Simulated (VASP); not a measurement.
# RbBH4 (C222) in VASP: a series of runs

One crystal, RbBH4, is run at these levels: PBE; tasks: density of states, electric field gradients.

Program: VASP 6.6.1. These are calculated values, not measurements. Logs are shortened: lines on timing, memory, paths and dates and some standing lists are left out, and cuts for length are marked.

## Step 1: Starting point

It takes space group C222 (No. 21, orthorhombic). Conventional cell: a = 5.134 Å, b = 5.368 Å, c = 3.910 Å, α = 90.00°, β = 90.00°, γ = 90.00°. Rb (site symmetry 222) has 8 H at 2.42 to 2.49 Å as nearest neighbours. B (site symmetry 222) is surrounded by 4 H at 1.12 Å. H (site symmetry 1) is surrounded by 1 B at 1.12 Å.

## Step 2: Density of states, PBE

POSCAR reads:

```
RbBH4
1.0
    2.5671500000     -2.6839500000      0.0000000000
    2.5671500000      2.6839500000      0.0000000000
    0.0000000000      0.0000000000      3.9098000000
Rb B H
1 1 4
Direct
    0.0000000000      0.0000000000      0.0000000000
    0.5000000000      0.5000000000      0.5000000000
    0.7410000000      0.5010000000      0.6730000000
    0.2590000000      0.4990000000      0.6730000000
    0.4990000000      0.2590000000      0.3270000000
    0.5010000000      0.7410000000      0.3270000000
```

INCAR.step1 reads:

```
SYSTEM = RbBH4
PREC     = Accurate       ! precision mode
ENCUT    = 520            ! plane-wave cutoff, eV
EDIFF    = 1E-6           ! SCF threshold, eV
ISMEAR   = -1             ! smearing method
SIGMA    = 0.03           ! smearing width, eV
LREAL    = .FALSE.        ! projectors in reciprocal space
LASPH    = .TRUE.         ! aspherical terms in the spheres
NELM     = 100            ! most SCF steps
ALGO     = Normal         ! electronic algorithm
ISIF     = 2              ! what is computed and relaxed
LWAVE    = .FALSE.        ! write WAVECAR
LCHARG   = .TRUE.         ! write CHGCAR
GGA      = PE             ! functional
NBANDS   = 17             ! bands
```

KPOINTS.step1 reads:

```
regular mesh
0
G
  6 6 6
  0 0 0
```

INCAR.step2 reads:

```
SYSTEM = RbBH4
PREC     = Accurate       ! precision mode
ENCUT    = 520            ! plane-wave cutoff, eV
EDIFF    = 1E-6           ! SCF threshold, eV
ISMEAR   = -5             ! smearing method
SIGMA    = 0.03           ! smearing width, eV
LREAL    = .FALSE.        ! projectors in reciprocal space
LASPH    = .TRUE.         ! aspherical terms in the spheres
NELM     = 100            ! most SCF steps
ALGO     = Normal         ! electronic algorithm
ISIF     = 2              ! what is computed and relaxed
LWAVE    = .FALSE.        ! write WAVECAR
LCHARG   = .FALSE.        ! write CHGCAR
GGA      = PE             ! functional
LORBIT   = 11             ! projections on sites
NBANDS   = 17             ! bands
NEDOS    = 2001           ! points of the DOS
ICHARG   = 11             ! starting density
```

KPOINTS.step2 reads:

```
regular mesh
0
G
  9 9 9
  0 0 0
```

Potentials or basis: VASP PAW PBE potentials, release 64 (Rb_sv, B, H).

The run is started by

```console
$ cat potpaw_PBE.64/Rb_sv/POTCAR potpaw_PBE.64/B/POTCAR potpaw_PBE.64/H/POTCAR > POTCAR
$ cp INCAR.step1 INCAR
$ cp KPOINTS.step1 KPOINTS
$ mpirun -np 1 vasp_std > vasp.out
$ cp INCAR.step2 INCAR
$ cp KPOINTS.step2 KPOINTS
$ mpirun -np 1 vasp_std > vasp.out
```

OUTCAR:

```text
SYSTEM = RbBH4
   PREC = Accurate
   ENCUT = 520
   EDIFF = 1E-6
   ISMEAR = -5
   LREAL = .FALSE.
   LASPH = .TRUE.
   NELM = 100
   ISIF = 2
   GGA = PE
   LORBIT = 11
   ICHARG = 11

 ion  position               nearest neighbor table
   1  0.000  0.000  0.000-   3 2.42   4 2.42   5 2.42   6 2.42   6 2.49   3 2.49   4 2.49   5 2.49
                             2 3.23   2 3.23   2 3.23   2 3.23   2 3.32   2 3.32   2 3.32   2 3.32
   2  0.500  0.500  0.500-   3 1.12   4 1.12   5 1.12   6 1.12   1 3.23   1 3.23   1 3.23   1 3.23
                             1 3.32   1 3.32   1 3.32   1 3.32
   3  0.741  0.501  0.673-   2 1.12   1 2.42   1 2.49   1 3.34
   4  0.259  0.499  0.673-   2 1.12   1 2.42   1 2.49   1 3.34
   5  0.499  0.259  0.327-   2 1.12   1 2.42   1 2.49   1 3.34
   6  0.501  0.741  0.327-   2 1.12   1 2.42   1 2.49   1 3.34

  LATTYP: Found a base centered orthorhombic cell.
 ALAT       =     5.1343000000
 B/A-ratio  =     1.0454979257
 C/A-ratio  =     0.7615059502

  Lattice vectors:

 A1 = (   2.5671500000,  -2.6839500000,   0.0000000000)
 A2 = (   2.5671500000,   2.6839500000,   0.0000000000)
 A3 = (   0.0000000000,   0.0000000000,   3.9098000000)

Analysis of symmetry for initial positions (statically):
=====================================================================
 Subroutine PRICEL returns:
 Original cell was already a primitive cell.

 Routine SETGRP: Setting up the symmetry group for a
 base centered orthorhombic supercell.

 Subroutine GETGRP returns: Found  4 space group operations
 (whereof  4 operations were pure point group operations)
 out of a pool of  8 trial point group operations.

The static configuration has the point symmetry D_2 .

Analysis of symmetry for dynamics (positions and initial velocities):
=====================================================================
 Subroutine PRICEL returns:
 Original cell was already a primitive cell.

 Routine SETGRP: Setting up the symmetry group for a
 base centered orthorhombic supercell.

 Subroutine GETGRP returns: Found  4 space group operations
 (whereof  4 operations were pure point group operations)
 out of a pool of  8 trial point group operations.

The dynamic configuration has the point symmetry D_2 .

 Subroutine INISYM returns: Found  4 space group operations
 (whereof  4 operations are pure point group operations),
 and found     1 'primitive' translations

----------------------------------------------------------------------------------------

                                     Primitive cell

  volume of cell :      53.8778

  direct lattice vectors                    reciprocal lattice vectors
     2.567150000 -2.683950000  0.000000000     0.194768518 -0.186292591  0.000000000
     2.567150000  2.683950000  0.000000000     0.194768518  0.186292591  0.000000000
     0.000000000  0.000000000  3.909800000     0.000000000  0.000000000  0.255767558

  length of vectors
     3.714006829  3.714006829  3.909800000     0.269517541  0.269517541  0.255767558

  position of ions in fractional coordinates (direct lattice)
     0.000000000  0.000000000  0.000000000
     0.500000000  0.500000000  0.500000000
     0.741000000  0.501000000  0.673000000
     0.259000000  0.499000000  0.673000000
     0.499000000  0.259000000  0.327000000
     0.501000000  0.741000000  0.327000000

  ion indices of the primitive-cell ions
   primitive index   ion index
                 1           1
                 2           2
                 3           3
                 4           4
                 5           5
                 6           6

----------------------------------------------------------------------------------------

 KPOINTS: regular mesh

Automatic generation of k-mesh.
 Grid dimensions read from file:
 generate k-points for:    9    9    9

 Generating k-lattice:

  Cartesian coordinates                     Fractional coordinates (reciprocal lattice)
     0.021640946 -0.020699177  0.000000000     0.111111111 -0.000000000  0.000000000
     0.021640946  0.020699177  0.000000000    -0.000000000  0.111111111  0.000000000
     0.000000000  0.000000000  0.028418618     0.000000000  0.000000000  0.111111111

  Length of vectors
     0.029946393  0.029946393  0.028418618

  Shift w.r.t. Gamma in fractional coordinates (k-lattice)
     0.000000000  0.000000000  0.000000000

 TETIRR: Found   1097 inequivalent tetrahedra from     4374

 Subroutine IBZKPT returns following result:
 ===========================================

 Found    125 irreducible k-points:

 Following reciprocal coordinates:
            Coordinates               Weight
  0.000000  0.000000  0.000000      1.000000
  0.111111 -0.000000  0.000000      4.000000
  0.222222 -0.000000  0.000000      4.000000
  0.333333 -0.000000  0.000000      4.000000
  0.444444 -0.000000  0.000000      4.000000
  0.111111  0.111111  0.000000      2.000000
[... 16 lines left out ...]
 -0.333333  0.333333  0.000000      2.000000
  0.444444  0.444444  0.000000      2.000000
 [... further k-points ...]
   k-points           NKPTS =    125   k-points in BZ     NKDIM =    125   number of bands    NBANDS=     17
   number of dos      NEDOS =   2001   number of ions     NIONS =      6
   total plane-waves  NPLWV =  23520
   dimension x,y,z NGX =    28 NGY =   28 NGZ =   30
   dimension x,y,z NGXF=    56 NGYF=   56 NGZF=   60
   ions per type =               1   1   4
   NGX,Y,Z   is equivalent  to a cutoff of  12.53, 12.53, 12.76 a.u.
   NGXF,Y,Z  is equivalent  to a cutoff of  25.07, 25.07, 25.51 a.u.
 SYSTEM =  RbBH4
   PREC   = accura    normal or accurate (medium, high low for compatibility)
   ISTART =      0    job   : 0-new  1-cont  2-samecut
   ICHARG =     11    charge: 1-file 2-atom 10-const
   ISPIN  =      1    spin polarized calculation?
   LNONCOLLINEAR =      F non collinear calculations
   LSORBIT =      F    spin-orbit coupling
   LASPH  =      T    aspherical Exc in radial PAW
   ENCUT  =  520.0 eV  38.22 Ry    6.18 a.u.   6.91  6.91  7.27*2*pi/ulx,y,z
   NELM   =    100;   NELMIN=  2; NELMDL=  0     # of ELM steps
   EDIFF  = 0.1E-05   stopping-criterion for ELM
   LREAL  =      F    real-space projection
   EDIFFG = 0.1E-04   stopping-criterion for IOM
   NSW    =      0    number of steps for IOM
   IBRION =     -1    ionic relax: 0-MD 1-quasi-New 2-CG
   NFREE  =      0    steps in history (QN), initial steepest desc. (CG)
   ISIF   =      2    stress and relaxation
   ISYM   =      2    0-nonsym 1-usesym 2-fastsym
   POTIM  = 0.5000    time-step for ionic-motion
   TEBEG  =    0.0;   TEEND  =   0.0 temperature during run
   PSTRESS=    0.0 pullay stress
   NELECT =      16.0000    total number of electrons
   NUPDOWN=      -1.0000    fix difference up-down
   EMIN   =  10.00;   EMAX   =-10.00  energy-range for DOS
   EFERMI =   0.00;   METHOD = LEGACY
   ISMEAR =    -5;   SIGMA  =   0.03  broadening in eV -4-tet -1-fermi 0-gaus
   EFERMI_NEDOS =   21; number of points for ismear=-14 and -15
   IALGO  =     38    algorithm
   IMIX   =      4    mixing-type and parameters
     AMIX     =   0.40;   BMIX     =  1.00
     AMIX_MAG =   1.60;   BMIX_MAG =  1.00
  volume/ion in A,a.u.               =       8.98        60.60
  Fermi-wavevector in a.u.,A,eV,Ry     =   1.092223  2.064003 16.231093  1.192952
  Thomas-Fermi vector in A             =   2.228484
   LORBIT       =     11    0 simple, 1 ext, 2 COOP (PROOUT), +10 PAW based schemes
   GGA     = PE    functional components
   LHFCALC =     F    Hartree Fock is set to
   AEXX    =    0.0000 exact exchange contribution
   IVDW    =     0    specifies the selected vdW correction
   LEPSILON=     F    determine dielectric tensor
   LRPA    =     F    only Hartree local field effects (RPA)
 non-spin polarized calculation
 Fermi weights with tetrahedron method with Bloechl corrections
  energy-cutoff  :      520.00
  volume of cell :       53.88
 maximum number of plane-waves:      1474

 number of electron      16.0000000 magnetization

 Free energy of the ion-electron system (eV)
  ---------------------------------------------------
  ext. energy  EPLUGINS =         0.00000000
  ---------------------------------------------------
  free energy    TOTEN  =       -21.91716351 eV

  energy without entropy =      -21.91716351  energy(sigma->0) =      -21.91716351

 E-fermi :  -0.8717     XC(G=0):  -9.0008

 val. band max:       -0.8927723236   @ k =   0.0000   0.0000   0.0000
 cond. band min:       4.5535393071   @ k =   0.0000   0.0000   0.1111
 fundamental gap:      5.4463116307
 Fermi energy:        -0.8716729851

 k-point     1 :       0.0000    0.0000    0.0000
  band No.  band energies     occupation
      1     -25.3395      2.00000
      2      -9.4358      2.00000
      3      -9.2645      2.00000
      4      -9.2095      2.00000
      5      -8.6644      2.00000
      6      -2.4615      2.00000
[... 9 lines left out ...]
     16      13.6556      0.00000
     17      15.1862      0.00000

 k-point     2 :       0.1111   -0.0000    0.0000
  band No.  band energies     occupation
      1     -25.3306      2.00000
      2      -9.6208      2.00000
      3      -9.4068      2.00000
      4      -9.2173      2.00000
      5      -8.2867      2.00000
      6      -2.5024      2.00000
[... 9 lines left out ...]
     16      13.6626      0.00000
     17      14.3726      0.00000
[... 421 lines left out ...]
 k-point    24 :       0.4444    0.4444    0.0000
  band No.  band energies     occupation
      1     -25.1957      2.00000
      2     -10.1243      2.00000
      3     -10.1158      2.00000
      4      -9.0967      2.00000
      5      -7.4297      2.00000
      6      -2.8353      2.00000
[... 9 lines left out ...]
     16      13.9729      0.00000
     17      15.0582      0.00000

 [... further k-points ...]

------------------------ aborting loop because EDIFF is reached ----------------------------------------

  FORCE on cell =-STRESS in cart. coord.  units (eV):
  Direction    XX          YY          ZZ          XY          YZ          ZX
  --------------------------------------------------------------------------------------
  -------------------------------------------------------------------------------------
  Total        8.8084163      8.0053253      5.8864548      0.0000000      0.0000000      0.0000000
  in kB      261.9378205    238.0561254    175.0468072      0.0000000      0.0000000      0.0000000
  external PRESSURE =     225.0135844 kB  Pullay stress =       0.0000000 kB

 VOLUME and BASIS-vectors are now :
 -----------------------------------------------------------------------------
  energy-cutoff  :      520.00
  volume of cell :       53.88
      direct lattice vectors                 reciprocal lattice vectors
     2.567150000 -2.683950000  0.000000000     0.194768518 -0.186292591  0.000000000
     2.567150000  2.683950000  0.000000000     0.194768518  0.186292591  0.000000000
     0.000000000  0.000000000  3.909800000     0.000000000  0.000000000  0.255767558

 POSITION                                       TOTAL-FORCE (eV/Angst)
 -----------------------------------------------------------------------------------
      0.00000      0.00000      0.00000        -0.000000      0.000000      0.000000
      2.56715      0.00000      1.95490        -0.000000      0.000000      0.000000
      3.18840     -0.64415      2.63130         1.219523     -1.211696      0.885980
      1.94590      0.64415      2.63130        -1.219523      1.211696      0.885980
      1.94590     -0.64415      1.27850        -1.219523     -1.211696     -0.885980
      3.18840      0.64415      1.27850         1.219523      1.211696     -0.885980
 -----------------------------------------------------------------------------------
    total drift:                                0.000000     -0.000000      0.000000

  FREE ENERGIE OF THE ION-ELECTRON SYSTEM (eV)
  ---------------------------------------------------
  free  energy   TOTEN  =       -21.9171635137 eV

  energy  without entropy=      -21.9171635137  energy(sigma->0) =      -21.91716351

 total charge

# of ion       s       p       d       tot
------------------------------------------
    1        1.948   5.359   0.050   7.356
    2        0.763   1.665   0.000   2.428
    3        0.681   0.027   0.000   0.708
    4        0.681   0.027   0.000   0.708
    5        0.681   0.027   0.000   0.708
    6        0.681   0.027   0.000   0.708
--------------------------------------------------
tot          5.435   7.132   0.050  12.616
```

Wall time 42 s (1 thread of Intel Xeon 6975P-C (Granite Rapids), shared host); peak memory 0.23 GiB.

Results:

* Valence electrons inside the program's atomic spheres: Rb 7.36; B 2.43; H 0.71

States per cell in windows of 1 eV (zero at the valence-band top; states under -8 eV left out):
| from (eV) | total | B2_p | B2_s | H3_s | H4_s | H5_s | H6_s |
| --- | --- | --- | --- | --- | --- | --- | --- |
| -8.0 | 0.05 | 0.00 | 0.01 | 0.00 | 0.00 | 0.00 | 0.00 |
| -7.0 | 1.93 | 0.00 | 0.62 | 0.12 | 0.12 | 0.12 | 0.12 |
| -6.0 | 0.04 | 0.00 | 0.01 | 0.00 | 0.00 | 0.00 | 0.00 |
| -5.0 | 0.00 | 0.00 | 0.00 | 0.00 | 0.00 | 0.00 | 0.00 |
| -4.0 | 0.01 | 0.00 | 0.00 | 0.00 | 0.00 | 0.00 | 0.00 |
| -3.0 | 1.94 | 0.45 | 0.01 | 0.16 | 0.16 | 0.16 | 0.16 |
| -2.0 | 2.02 | 0.55 | 0.01 | 0.17 | 0.17 | 0.17 | 0.17 |
| -1.0 | 2.02 | 0.64 | 0.01 | 0.18 | 0.18 | 0.18 | 0.18 |
| 0.0 | 0.00 | 0.00 | 0.00 | 0.00 | 0.00 | 0.00 | 0.00 |
| 1.0 | 0.00 | 0.00 | 0.00 | 0.00 | 0.00 | 0.00 | 0.00 |
| 2.0 | 0.00 | 0.00 | 0.00 | 0.00 | 0.00 | 0.00 | 0.00 |
| 3.0 | 0.00 | 0.00 | 0.00 | 0.00 | 0.00 | 0.00 | 0.00 |
| 4.0 | 0.00 | 0.00 | 0.00 | 0.00 | 0.00 | 0.00 | 0.00 |
| 5.0 | 0.19 | 0.01 | 0.00 | 0.00 | 0.00 | 0.00 | 0.00 |
| 6.0 | 1.38 | 0.03 | 0.01 | 0.01 | 0.01 | 0.01 | 0.01 |
| 7.0 | 1.05 | 0.03 | 0.01 | 0.01 | 0.01 | 0.01 | 0.01 |

(Part 1 of 2 ends here.)
